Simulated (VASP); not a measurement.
# FeB2 (P6/mmm) in VASP: single point with LDA

Aim: the single point of FeB2 with LDA.

Everything below comes from runs of VASP 6.6.1. Logs are shortened: lines on timing, memory, paths and dates and some standing lists are left out, and cuts for length are marked.

### 1 The crystal as given

It takes space group P6/mmm (No. 191, hexagonal). The conventional cell has a = 3.035 Å, b = 3.035 Å, c = 3.025 Å, α = 90.00°, β = 90.00°, γ = 120.00°. B (site symmetry -6m2) is surrounded by 3 B at 1.75 Å. Fe (site symmetry 6/mmm) has 12 B at 2.31 Å as nearest neighbours.

### 2 Single point, LDA, non-collinear spin, typed start, spin-orbit coupling

Contents of INCAR:

```
SYSTEM = FeB2
PREC = Accurate ; ENCUT = 520
EDIFF = 1E-6 ; ISMEAR = 0
SIGMA = 0.0376 ; LREAL = .FALSE.
LASPH = .TRUE. ; NELM = 150
ALGO = Normal ; ISIF = 2
LWAVE = .FALSE. ; LCHARG = .FALSE.
MAGMOM = 0 0 0 0 0 0 0 0 4 ; LORBIT = 11
LSORBIT = .TRUE. ; GGA_COMPAT = .FALSE.
LORBMOM = .TRUE. ; LMAXMIX = 4
NBANDS = 27
```

Contents of KPOINTS:

```
Automatic mesh
0
Gamma
  7 7 6
  0 0 0.5
```

Contents of POSCAR:

```
FeB2
1.0
    3.0348054000      0.0000000000      0.0000000000
   -1.5174027000      2.6282212100      0.0000000000
    0.0000000000      0.0000000000      3.0248388800
B Fe
2 1
Direct
    0.3333000000      0.6667000000      0.5000000000
    0.6666000000      0.3333000000      0.5000000000
    0.0000000000      0.0000000000      0.0000000000
```

Potentials or basis: VASP PAW LDA potentials, release 64 (B, Fe).

On the command line:

```sh
> cat potpaw_LDA.64/B/POTCAR potpaw_LDA.64/Fe/POTCAR > POTCAR
> mpirun -np 1 vasp_ncl > vasp.out
```

OUTCAR:

```text
SYSTEM = FeB2
   PREC = Accurate
   ENCUT = 520
   EDIFF = 1E-6
   ISMEAR = 0
   LREAL = .FALSE.
   LASPH = .TRUE.
   NELM = 150
   ISIF = 2
   LORBIT = 11
   LSORBIT = .TRUE.

 ion  position               nearest neighbor table
   1  0.333  0.667  0.500-   2 1.75   2 1.75   2 1.75   3 2.31   3 2.31   3 2.31   3 2.31   3 2.31
                             3 2.31
   2  0.667  0.333  0.500-   1 1.75   1 1.75   1 1.75   3 2.31   3 2.31   3 2.31   3 2.31   3 2.31
                             3 2.31
   3  0.000  0.000  0.000-   2 2.31   2 2.31   1 2.31   1 2.31   2 2.31   2 2.31   1 2.31   1 2.31
                             2 2.31   2 2.31   1 2.31   1 2.31

  LATTYP: Found a hexagonal cell.
 ALAT       =     3.0348054000
 C/A-ratio  =     0.9967159278

  Lattice vectors:

 A1 = (   3.0348054000,   0.0000000000,   0.0000000000)
 A2 = (  -1.5174027000,   2.6282212100,   0.0000000000)
 A3 = (   0.0000000000,   0.0000000000,   3.0248388800)

Analysis of symmetry for initial positions (statically):
=====================================================================
 Subroutine PRICEL returns:
 Original cell was already a primitive cell.

 Routine SETGRP: Setting up the symmetry group for a
 hexagonal supercell.

 Subroutine GETGRP returns: Found  4 space group operations
 (whereof  4 operations were pure point group operations)
 out of a pool of 24 trial point group operations.

The static configuration has the point symmetry C_2v.

Analysis of symmetry for dynamics (positions and initial velocities):
=====================================================================
 Subroutine PRICEL returns:
 Original cell was already a primitive cell.

 Routine SETGRP: Setting up the symmetry group for a
 hexagonal supercell.

 Subroutine GETGRP returns: Found  4 space group operations
 (whereof  4 operations were pure point group operations)
 out of a pool of 24 trial point group operations.

The dynamic configuration has the point symmetry C_2v.

Analysis of structural, dynamic, and magnetic symmetry:
=====================================================================
 Subroutine PRICEL returns:
 Original cell was already a primitive cell.

 Routine SETGRP: Setting up the symmetry group for a
 hexagonal supercell.

 Subroutine GETGRP returns: Found  2 space group operations
 (whereof  2 operations were pure point group operations)
 out of a pool of 24 trial point group operations.

The overall configuration has the point symmetry C_1h.

 Subroutine INISYM returns: Found  2 space group operations
 (whereof  2 operations are pure point group operations),
 and found     1 'primitive' translations

----------------------------------------------------------------------------------------

                                     Primitive cell

  volume of cell :      24.1265

  direct lattice vectors                    reciprocal lattice vectors
     3.034805400  0.000000000  0.000000000     0.329510419  0.190242738  0.000000000
    -1.517402700  2.628221210  0.000000000     0.000000000  0.380485477  0.000000000
     0.000000000  0.000000000  3.024838880     0.000000000  0.000000000  0.330596121

  length of vectors
     3.034805400  3.034807685  3.024838880     0.380485763  0.380485477  0.330596121

  position of ions in fractional coordinates (direct lattice)
     0.333300000  0.666700000  0.500000000
     0.666600000  0.333300000  0.500000000
     0.000000000  0.000000000  0.000000000

  ion indices of the primitive-cell ions
   primitive index   ion index
                 1           1
                 2           2
                 3           3

----------------------------------------------------------------------------------------

 KPOINTS: Automatic mesh

Automatic generation of k-mesh.
 Grid dimensions read from file:
 generate k-points for:    7    7    6
[... 102 lines left out ...]

 number of electron      14.0000003 magnetization      -0.0000000     -0.0000000      1.2231917

 number of electron      14.0000003 magnetization       0.0000000      0.0000000      1.2231917

 Free energy of the ion-electron system (eV)
  ---------------------------------------------------
  ext. energy  EPLUGINS =         0.00000000
  ---------------------------------------------------
  free energy    TOTEN  =       -24.24172084 eV

  energy without entropy =      -24.23794416  energy(sigma->0) =      -24.23983250

 E-fermi :   7.4884     XC(G=0): -12.9559

 val. band max:        7.4678409645   @ k =   0.4286  -0.4286  -0.0833
 cond. band min:       7.4918548603   @ k =   0.1429   0.1429   0.4167
 fundamental gap:      0.0240138959
 Fermi energy:         7.4883723841

 k-point     1 :       0.0000    0.0000    0.0833
  band No.  band energies     occupation
      1      -6.7451      1.00000
      2      -6.6647      1.00000
      3       3.4440      1.00000
      4       3.6247      1.00000
      5       3.6810      1.00000
      6       3.9706      1.00000
[... 685 lines left out ...]
     25      15.6479      0.00000
     26      15.9656      0.00000

 [... further k-points ...]

 [bands above 26 left out]

------------------------ aborting loop because EDIFF is reached ----------------------------------------

  FORCE on cell =-STRESS in cart. coord.  units (eV):
  Direction    XX          YY          ZZ          XY          YZ          ZX
  --------------------------------------------------------------------------------------
  -------------------------------------------------------------------------------------
  Total       -4.3807455     -4.3790184     -4.7639010      0.0001448      0.0000000      0.0000000
  in kB     -290.9133123   -290.7986227   -316.3576173      0.0096169      0.0000000      0.0000000
  external PRESSURE =    -299.3565174 kB  Pullay stress =       0.0000000 kB

 VOLUME and BASIS-vectors are now :
 -----------------------------------------------------------------------------
  energy-cutoff  :      520.00
  volume of cell :       24.13
      direct lattice vectors                 reciprocal lattice vectors
     3.034805400  0.000000000  0.000000000     0.329510419  0.190242738  0.000000000
    -1.517402700  2.628221210  0.000000000     0.000000000  0.380485477  0.000000000
     0.000000000  0.000000000  3.024838880     0.000000000  0.000000000  0.330596121

 POSITION                                       TOTAL-FORCE (eV/Angst)
 -----------------------------------------------------------------------------------
     -0.00015      1.75224      1.51242         0.000130     -0.001790      0.000000
      1.51725      0.87599      1.51242         0.000157      0.001789      0.000000
      0.00000      0.00000      0.00000        -0.000287      0.000000      0.000000
 -----------------------------------------------------------------------------------
    total drift:                               -0.000000     -0.000000     -0.000000

  FREE ENERGIE OF THE ION-ELECTRON SYSTEM (eV)
  ---------------------------------------------------
  free  energy   TOTEN  =       -24.2417208398 eV

  energy  without entropy=      -24.2379441554  energy(sigma->0) =      -24.23983250

 orbital moment (x)

 # of ion     p       d       tot
 ----------------------------------------
  1         0.000   0.000   0.000
  2         0.000   0.000   0.000
  3         0.000   0.000   0.000
 ----------------------------------------
            0.000   0.000   0.000

 orbital moment (y)

 # of ion     p       d       tot
 ----------------------------------------
  1         0.000   0.000   0.000
  2         0.000   0.000   0.000
  3         0.000   0.000   0.000
 ----------------------------------------
            0.000   0.000   0.000

 orbital moment (z)

 # of ion     p       d       tot
 ----------------------------------------
  1         0.002   0.000   0.002
  2         0.002   0.000   0.002
  3         0.000   0.064   0.064
 ----------------------------------------
            0.005   0.064   0.069

 Spin-Orbit-Coupling matrix elements

 Ion:    1  E_soc:      0.0000024
 l=   1
     0.0000000     0.0000007    -0.0000001
     0.0000007     0.0000000     0.0000007
    -0.0000001     0.0000007     0.0000000
 l=   2
     0.0000000     0.0000000     0.0000000     0.0000000     0.0000000
     0.0000000     0.0000000     0.0000000     0.0000000     0.0000000
     0.0000000     0.0000000     0.0000000     0.0000000     0.0000000
     0.0000000     0.0000000     0.0000000     0.0000000     0.0000000
     0.0000000     0.0000000     0.0000000     0.0000000     0.0000000
 l=   3
     0.0000000     0.0000000     0.0000000     0.0000000     0.0000000     0.0000000     0.0000000
     0.0000000     0.0000000     0.0000000     0.0000000     0.0000000     0.0000000     0.0000000
     0.0000000     0.0000000     0.0000000     0.0000000     0.0000000     0.0000000     0.0000000
     0.0000000     0.0000000     0.0000000     0.0000000     0.0000000     0.0000000     0.0000000
[... 29 lines left out ...]
 l=   2
     0.0000000    -0.0003666     0.0000000    -0.0003664    -0.0021309
    -0.0003666     0.0000000    -0.0021416    -0.0003324    -0.0003664
     0.0000000    -0.0021416     0.0000000    -0.0021391     0.0000000
    -0.0003664    -0.0003324    -0.0021391     0.0000000    -0.0003667
    -0.0021309    -0.0003664     0.0000000    -0.0003667     0.0000000
 l=   3
     0.0000000     0.0000000     0.0000000     0.0000000     0.0000000     0.0000000     0.0000000
     0.0000000     0.0000000     0.0000000     0.0000000     0.0000000     0.0000000     0.0000000
     0.0000000     0.0000000     0.0000000     0.0000000     0.0000000     0.0000000     0.0000000
     0.0000000     0.0000000     0.0000000     0.0000000     0.0000000     0.0000000     0.0000000
     0.0000000     0.0000000     0.0000000     0.0000000     0.0000000     0.0000000     0.0000000
     0.0000000     0.0000000     0.0000000     0.0000000     0.0000000     0.0000000     0.0000000
     0.0000000     0.0000000     0.0000000     0.0000000     0.0000000     0.0000000     0.0000000

 total charge

# of ion       s       p       d       tot
------------------------------------------
    1        0.660   1.257   0.000   1.917
    2        0.660   1.257   0.000   1.917
    3        0.342   0.516   6.455   7.313
--------------------------------------------------
tot          1.662   3.030   6.455  11.147

 magnetization (x)

# of ion       s       p       d       tot
------------------------------------------
    1        0.000   0.000   0.000   0.000
    2        0.000   0.000   0.000   0.000
    3        0.000   0.000   0.000   0.000
--------------------------------------------------
tot          0.000   0.000   0.000   0.000

 magnetization (y)

# of ion       s       p       d       tot
------------------------------------------
    1        0.000   0.000   0.000   0.000
    2        0.000   0.000   0.000   0.000
    3        0.000   0.000   0.000   0.000
--------------------------------------------------
tot          0.000   0.000   0.000   0.000

 magnetization (z)

# of ion       s       p       d       tot
------------------------------------------
    1        0.004   0.008   0.000   0.011
    2        0.004   0.008   0.000   0.011
    3        0.005   0.009   1.177   1.191
--------------------------------------------------
tot          0.012   0.025   1.177   1.214
```

Run time: 3.6 min. Hardware: 1 thread of Intel Xeon Platinum 8488C (Sapphire Rapids), shared host; peak memory 0.27 GiB.

Results:

```yaml
Free_energy: -24.2417 eV
Pressure: -29.9 GPa
Net_moment: 1.22 μB per cell
Valence_electrons_inside_the_program's_atomic_spheres: B 1.92; Fe 7.31
```

Stress tensor (GPa, compression positive):
```
-29.09   0.00   0.00
  0.00 -29.08   0.00
  0.00   0.00 -31.64
```

Moments on the atoms (μB; x, y, z):
```
B   0.00 0.00 0.01
B   0.00 0.00 0.01
Fe  0.00 0.00 1.19
```

Caveat: the pressure on the cell as given is tens of GPa; the moment fell far below its start of 4 μB, so a state of higher moment may lie lower in energy; a cell with one magnetic atom can't hold antiferromagnetic order, which such compounds often take.
